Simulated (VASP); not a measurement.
# TlPb in VASP: reference runs

Reference runs on TlPb: the cell as given.

All numbers are computed with VASP 6.6.1; they aren't measurements. Logs are shortened: lines on timing, memory, paths and dates and some standing lists are left out, and cuts for length are marked.

**1. The cell of the first run**

The cell holds a slab with vacuum, 4 atoms: a = 3.486 Å, b = 3.486 Å, c = 23.720 Å, α = 90.00°, β = 90.00°, γ = 120.00°.

**2. Single point, PBE (the (0 0 1) slab of TlPb, cut from the database cell, not relaxed)**

Input file INCAR:

```
SYSTEM = TlPb
  PREC = Accurate
  ENCUT = 520
  EDIFF = 1E-7
  ISMEAR = -1
  SIGMA = 0.05
  LREAL = .False.
  LASPH = .True.
  NELM = 60
  ALGO = Normal
  ISIF = 2
  LWAVE = .False.
  LCHARG = .False.
  LDIPOL = .True.
  IDIPOL = 3
  DIPOL = 0.5 0.5 0.500
  GGA = PE
  NBANDS = 35
```

Input file KPOINTS:

```
regular mesh
0
Gamma
  9 9 1
  0 0 0
```

Input file POSCAR:

```
TlPb
1.0
    3.4863518009      0.0000000000      0.0000000000
   -1.7431759004      3.0192692260      0.0000000000
    0.0000000000      0.0000000000     23.7198279774
Tl Pb
2 2
Direct
    0.3333333333      0.6666666667      0.3161911632
    0.0000000000      0.0000000000      0.5612696123
    0.6666666667      0.3333333333      0.4387303877
    0.3333333333      0.6666666667      0.6838088368
```

Potentials or basis: VASP PAW PBE potentials, release 64 (Tl_d, Pb_d).

Launch:

```
$ cat potpaw_PBE.64/Tl_d/POTCAR potpaw_PBE.64/Pb_d/POTCAR > POTCAR
$ mpirun -np 1 vasp_std > vasp.out
```

OUTCAR:

```text
SYSTEM = TlPb
   PREC = Accurate
   ENCUT = 520
   EDIFF = 1E-7
   ISMEAR = -1
   LREAL = .False.
   LASPH = .True.
   NELM = 60
   ISIF = 2
   GGA = PE

 ion  position               nearest neighbor table
   1  0.333  0.667  0.316-   3 3.54   3 3.54   3 3.54
   2  0.000  0.000  0.561-   4 3.54   4 3.54   4 3.54   3 3.54   3 3.54   3 3.54
   3  0.667  0.333  0.439-   1 3.54   1 3.54   1 3.54   2 3.54   2 3.54   2 3.54
   4  0.333  0.667  0.684-   2 3.54   2 3.54   2 3.54

  LATTYP: Found a hexagonal cell.
 ALAT       =     3.4863518009
 C/A-ratio  =     6.8036243420

  Lattice vectors:

 A1 = (   3.4863518009,   0.0000000000,   0.0000000000)
 A2 = (  -1.7431759004,   3.0192692260,   0.0000000000)
 A3 = (   0.0000000000,   0.0000000000,  23.7198279774)

Analysis of symmetry for initial positions (statically):
=====================================================================
 Subroutine PRICEL returns:
 Original cell was already a primitive cell.

 Routine SETGRP: Setting up the symmetry group for a
 hexagonal supercell.

 Subroutine GETGRP returns: Found  6 space group operations
 (whereof  6 operations were pure point group operations)
 out of a pool of 24 trial point group operations.

The static configuration has the point symmetry C_3v.

Analysis of symmetry for dynamics (positions and initial velocities):
=====================================================================
 Subroutine PRICEL returns:
 Original cell was already a primitive cell.

 Routine SETGRP: Setting up the symmetry group for a
 hexagonal supercell.

 Subroutine GETGRP returns: Found  6 space group operations
 (whereof  6 operations were pure point group operations)
 out of a pool of 24 trial point group operations.

The dynamic configuration has the point symmetry C_3v.

 Subroutine INISYM returns: Found  6 space group operations
 (whereof  6 operations are pure point group operations),
 and found     1 'primitive' translations

----------------------------------------------------------------------------------------

                                     Primitive cell

  volume of cell :     249.6805

  direct lattice vectors                    reciprocal lattice vectors
     3.486351801  0.000000000  0.000000000     0.286832786  0.165602986  0.000000000
    -1.743175900  3.019269226  0.000000000     0.000000000  0.331205972  0.000000000
     0.000000000  0.000000000 23.719827977     0.000000000  0.000000000  0.042158822

  length of vectors
     3.486351801  3.486351801 23.719827977     0.331205972  0.331205972  0.042158822

  position of ions in fractional coordinates (direct lattice)
     0.333333333  0.666666667  0.316191163
     0.000000000  0.000000000  0.561269612
     0.666666667  0.333333333  0.438730388
     0.333333333  0.666666667  0.683808837

  ion indices of the primitive-cell ions
   primitive index   ion index
                 1           1
                 2           2
                 3           3
                 4           4

----------------------------------------------------------------------------------------

 KPOINTS: regular mesh

Automatic generation of k-mesh.
 Grid dimensions read from file:
 generate k-points for:    9    9    1

 Generating k-lattice:

  Cartesian coordinates                     Fractional coordinates (reciprocal lattice)
     0.031870310  0.018400332  0.000000000     0.111111111 -0.000000000  0.000000000
     0.000000000  0.036800664  0.000000000     0.000000000  0.111111111  0.000000000
     0.000000000  0.000000000  0.042158822     0.000000000  0.000000000  1.000000000

  Length of vectors
     0.036800664  0.036800664  0.042158822

  Shift w.r.t. Gamma in fractional coordinates (k-lattice)
     0.000000000  0.000000000  0.000000000

 Subroutine IBZKPT returns following result:
 ===========================================

 Found     12 irreducible k-points:

 Following reciprocal coordinates:
            Coordinates               Weight
  0.000000  0.000000  0.000000      1.000000
  0.111111  0.000000  0.000000      6.000000
  0.222222 -0.000000  0.000000      6.000000
  0.333333  0.000000  0.000000      6.000000
  0.444444 -0.000000  0.000000      6.000000
  0.111111  0.111111  0.000000      6.000000
  0.222222  0.111111  0.000000     12.000000
  0.333333  0.111111  0.000000     12.000000
  0.444444  0.111111  0.000000      6.000000
  0.222222  0.222222  0.000000      6.000000
  0.333333  0.222222  0.000000     12.000000
  0.333333  0.333333  0.000000      2.000000
   k-points           NKPTS =     12   k-points in BZ     NKDIM =     12   number of bands    NBANDS=     35
   number of dos      NEDOS =    301   number of ions     NIONS =      4
   total plane-waves  NPLWV = 141120
   dimension x,y,z NGX =    28 NGY =   28 NGZ =  180
   dimension x,y,z NGXF=    56 NGYF=   56 NGZF=  360
   ions per type =               2   2
   NGX,Y,Z   is equivalent  to a cutoff of  13.35, 13.35, 12.62 a.u.
   NGXF,Y,Z  is equivalent  to a cutoff of  26.70, 26.70, 25.23 a.u.
 SYSTEM =  TlPb
   PREC   = accura    normal or accurate (medium, high low for compatibility)
   ISTART =      0    job   : 0-new  1-cont  2-samecut
   ICHARG =      2    charge: 1-file 2-atom 10-const
   ISPIN  =      1    spin polarized calculation?
   LNONCOLLINEAR =      F non collinear calculations
   LSORBIT =      F    spin-orbit coupling
   LASPH  =      T    aspherical Exc in radial PAW
   ENCUT  =  520.0 eV  38.22 Ry    6.18 a.u.   6.48  6.48 44.10*2*pi/ulx,y,z
   NELM   =     60;   NELMIN=  2; NELMDL= -5     # of ELM steps
   EDIFF  = 0.1E-06   stopping-criterion for ELM
   LREAL  =      F    real-space projection
[... 7 lines left out ...]
   TEBEG  =    0.0;   TEEND  =   0.0 temperature during run
   PSTRESS=    0.0 pullay stress
   NELECT =      54.0000    total number of electrons
   NUPDOWN=      -1.0000    fix difference up-down
   EMIN   =  10.00;   EMAX   =-10.00  energy-range for DOS
   EFERMI =   0.00;   METHOD = LEGACY
   ISMEAR =    -1;   SIGMA  =   0.05  broadening in eV -4-tet -1-fermi 0-gaus
   EFERMI_NEDOS =   21; number of points for ismear=-14 and -15
   IALGO  =     38    algorithm
   IMIX   =      4    mixing-type and parameters
     AMIX     =   0.40;   BMIX     =  1.00
     AMIX_MAG =   1.60;   BMIX_MAG =  1.00
  volume/ion in A,a.u.               =      62.42       421.23
  Fermi-wavevector in a.u.,A,eV,Ry     =   0.982678  1.856992 13.138548  0.965656
  Thomas-Fermi vector in A             =   2.113779
   LORBIT       =      0    0 simple, 1 ext, 2 COOP (PROOUT), +10 PAW based schemes
   GGA     = PE    functional components
   LHFCALC =     F    Hartree Fock is set to
   AEXX    =    0.0000 exact exchange contribution
   IVDW    =     0    specifies the selected vdW correction
   LEPSILON=     F    determine dielectric tensor
   LRPA    =     F    only Hartree local field effects (RPA)
 non-spin polarized calculation
  energy-cutoff  :      520.00
  volume of cell :      249.68
 maximum number of plane-waves:      6773
 NGX is ok and might be reduce to    28
   NGX = 13   NGY = 13   NGZ = 89

 dipolmoment           0.000000      0.000000     -0.001711 electrons x Angstroem

 number of electron      54.0000002 magnetization

 dipolmoment           0.000000      0.000000      0.003044 electrons x Angstroem

 Free energy of the ion-electron system (eV)
  ---------------------------------------------------
  ext. energy  EPLUGINS =         0.00000000
  ---------------------------------------------------
  free energy    TOTEN  =       -11.18414961 eV

  energy without entropy =      -11.16131929  energy(sigma->0) =      -11.17273445

 E-fermi :   1.2006     XC(G=0):  -5.5303

 val. band max:        1.1884146034   @ k =   0.2222   0.2222   0.0000
 cond. band min:       1.2904250201   @ k =   0.3333   0.2222   0.0000
 fundamental gap:      0.1020104167
 Fermi energy:         1.2006413464

 k-point     1 :       0.0000    0.0000    0.0000
  band No.  band energies     occupation
      1     -15.9892      2.00000
      2     -15.9444      2.00000
      3     -15.9444      2.00000
      4     -15.7973      2.00000
      5     -15.7973      2.00000
      6     -15.7019      2.00000
[... 27 lines left out ...]
     34       7.9698      0.00000
     35       7.9698      0.00000

 k-point     2 :       0.1111    0.0000    0.0000
  band No.  band energies     occupation
      1     -15.9766      2.00000
      2     -15.9432      2.00000
      3     -15.9157      2.00000
      4     -15.8133      2.00000
      5     -15.8009      2.00000
      6     -15.6994      2.00000
[... 27 lines left out ...]
     34       7.1254      0.00000
     35       7.3852      0.00000

 k-point     3 :       0.2222   -0.0000    0.0000
  band No.  band energies     occupation
      1     -15.9937      2.00000
      2     -15.8929      2.00000
      3     -15.8534      2.00000
      4     -15.8423      2.00000
      5     -15.8100      2.00000
      6     -15.7269      2.00000
[... 27 lines left out ...]
     34       5.9637      0.00000
     35       6.3136      0.00000
[... 267 lines left out ...]
 k-point    11 :       0.3333    0.2222    0.0000
  band No.  band energies     occupation
      1     -15.9308      2.00000
      2     -15.9098      2.00000
      3     -15.8602      2.00000
      4     -15.8196      2.00000
      5     -15.7516      2.00000
      6     -15.6675      2.00000
[... 27 lines left out ...]
     34       4.4077      0.00000
     35       5.1123      0.00000

 k-point    12 :       0.3333    0.3333    0.0000
  band No.  band energies     occupation
      1     -15.8914      2.00000
      2     -15.8889      2.00000
      3     -15.8349      2.00000
      4     -15.8333      2.00000
      5     -15.8143      2.00000
      6     -15.6139      2.00000
[... 27 lines left out ...]
     34       4.7603      0.00000
     35       5.1074      0.00000

------------------------ aborting loop because EDIFF is reached ----------------------------------------

 vacuum level on the upper side and lower side of the slab       (xc-potential included)         0.020        -0.023

  FORCE on cell =-STRESS in cart. coord.  units (eV):
  Direction    XX          YY          ZZ          XY          YZ          ZX
  --------------------------------------------------------------------------------------
  -------------------------------------------------------------------------------------
  Total       -0.2911382     -0.2911382      0.3048314     -0.0000000      0.0000000      0.0000000
  in kB       -1.8682079     -1.8682079      1.9560757     -0.0000000      0.0000000      0.0000000
  external PRESSURE =      -0.5934467 kB  Pullay stress =       0.0000000 kB

 VOLUME and BASIS-vectors are now :
 -----------------------------------------------------------------------------
  energy-cutoff  :      520.00
  volume of cell :      249.68
      direct lattice vectors                 reciprocal lattice vectors
     3.486351801  0.000000000  0.000000000     0.286832786  0.165602986  0.000000000
    -1.743175900  3.019269226  0.000000000     0.000000000  0.331205972  0.000000000
     0.000000000  0.000000000 23.719827977     0.000000000  0.000000000  0.042158822

 POSITION                                       TOTAL-FORCE (eV/Angst)
 -----------------------------------------------------------------------------------
     -0.00000      2.01285      7.50000        -0.000000      0.000000     -0.056273
      0.00000      0.00000     13.31322         0.000000     -0.000000     -0.081700
      1.74318      1.00642     10.40661         0.000000      0.000000      0.063353
     -0.00000      2.01285     16.21983        -0.000000     -0.000000      0.074619
 -----------------------------------------------------------------------------------
    total drift:                                0.000000     -0.000000      0.000205

  FREE ENERGIE OF THE ION-ELECTRON SYSTEM (eV)
  ---------------------------------------------------
  free  energy   TOTEN  =       -11.1841496057 eV

  energy  without entropy=      -11.1613192942  energy(sigma->0) =      -11.17273445

 vacuum level on the upper side and lower side of the slab         5.108         5.094
```

It took 3.3 min on 1 thread of Intel Xeon Platinum 8259CL at 2.50GHz (Skylake/Cascade Lake), shared host; peak memory 0.39 GiB.

What came out:

```yaml
Free_energy: -11.1841 eV
Largest_force: 0.082 eV/Å
Band_gap_on_the_k_mesh: none (metal or under the smearing width)
```

Forces on the atoms (eV/Å):
```
Tl   0.000  0.000 -0.056
Tl   0.000  0.000 -0.082
Pb   0.000  0.000  0.063
Pb   0.000  0.000  0.075
```

Spin-orbit coupling is left out, which matters for the levels of Pb, Tl.
